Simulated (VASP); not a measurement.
## Nb: pressure against volume scale, fitted and tested on a withheld row

System: Nb, 1 Nb in the cell, space group Im-3m. From the study “Nb with PBEsol: from relaxation to properties”.

Method: PBEsol; plane waves and PAW (Nb_sv) (VASP 6.6.1). Settings shared by all rows: PAW datasets (Nb_sv), PAW release PBE 64, 10×10×10 k-mesh, ENCUT 400 eV, ISMEAR 1, SIGMA 0.2 eV. Spin-orbit coupling is left out; it would split some degenerate bands. The k-sampling is coarse for a metal, so the Fermi level, pressures and the shape of the cell carry errors. All values are for a static lattice at zero temperature.

The table, with one value held back:

```tsv
volume scale	pressure (GPa)
0.94	11.93
0.96	7.62
0.98	?
1	0.08
1.02	-3.22
1.04	-6.26
1.06	-9.05
```

**Question.** Choose a law, fit it, and give the withheld pressure (volume scale = 0.98).

**Law.** The bulk modulus is B = −dP/d ln V, and it changes with volume, so the pressure is fitted as a parabola in u = ln(V/1). In symbols, P = c0 + c1 u + c2 u², with pressure in GPa.

**Fit.** Least squares on 6 rows gives c0 = 0.085418, c1 = -173.36 and c2 = 288.12.

```tsv
volume scale	u	computed	fit	computed − fit
0.94	-0.061875	11.93	11.915	0.015
0.96	-0.040822	7.62	7.642	-0.022
1	0	0.08	0.085	-0.005
1.02	0.019803	-3.22	-3.235	0.015
1.04	0.039221	-6.26	-6.271	0.011
1.06	0.058269	-9.05	-9.038	-0.012
```

At V = 1, where u = 0, the slope gives B = −dP/d ln V = 173 GPa. The fit crosses zero pressure at u = 4.9e-4, V = 1.

**Prediction.** At volume scale = 0.98, u = -0.020203, so the law predicts 3.705 GPa. The computed value is 3.69 GPa, 0.015 below the prediction (0.4 % of it). The row lies between fitted rows, so this is an interpolation. The miss is about equal to the rms residual of the fit, 0.014.

Wall times in the study that this comes from, which may hold more runs than are used here (VASP, SCF, PBEsol, Nb, 1 atom, k-mesh 10×10×10, cutoff 400 eV): 6 runs, 6.8 to 8.8 s each, on 2 MPI ranks of AMD EPYC 7R43 (Zen 3), shared host.

[Lines on the potential files, build, host, timing and source positions are cut from VASP's logs without a mark.]

[Logs are printed without paths, hosts, clocks, repeated set-up lines and the standing remarks that a program may print on its own settings, such as how far it seeks lower states.]

[Hosts, paths, dates, database ids (printed as entryN), source tags and the programs' standing remarks are cut or masked in the printed files.]

[A measured line is paired with the nearest computed mode of its activity, which favours agreement.]

[In band tables of VASP the shares of atoms and orbitals are scaled to a sum of 1 inside the atoms' spheres.]
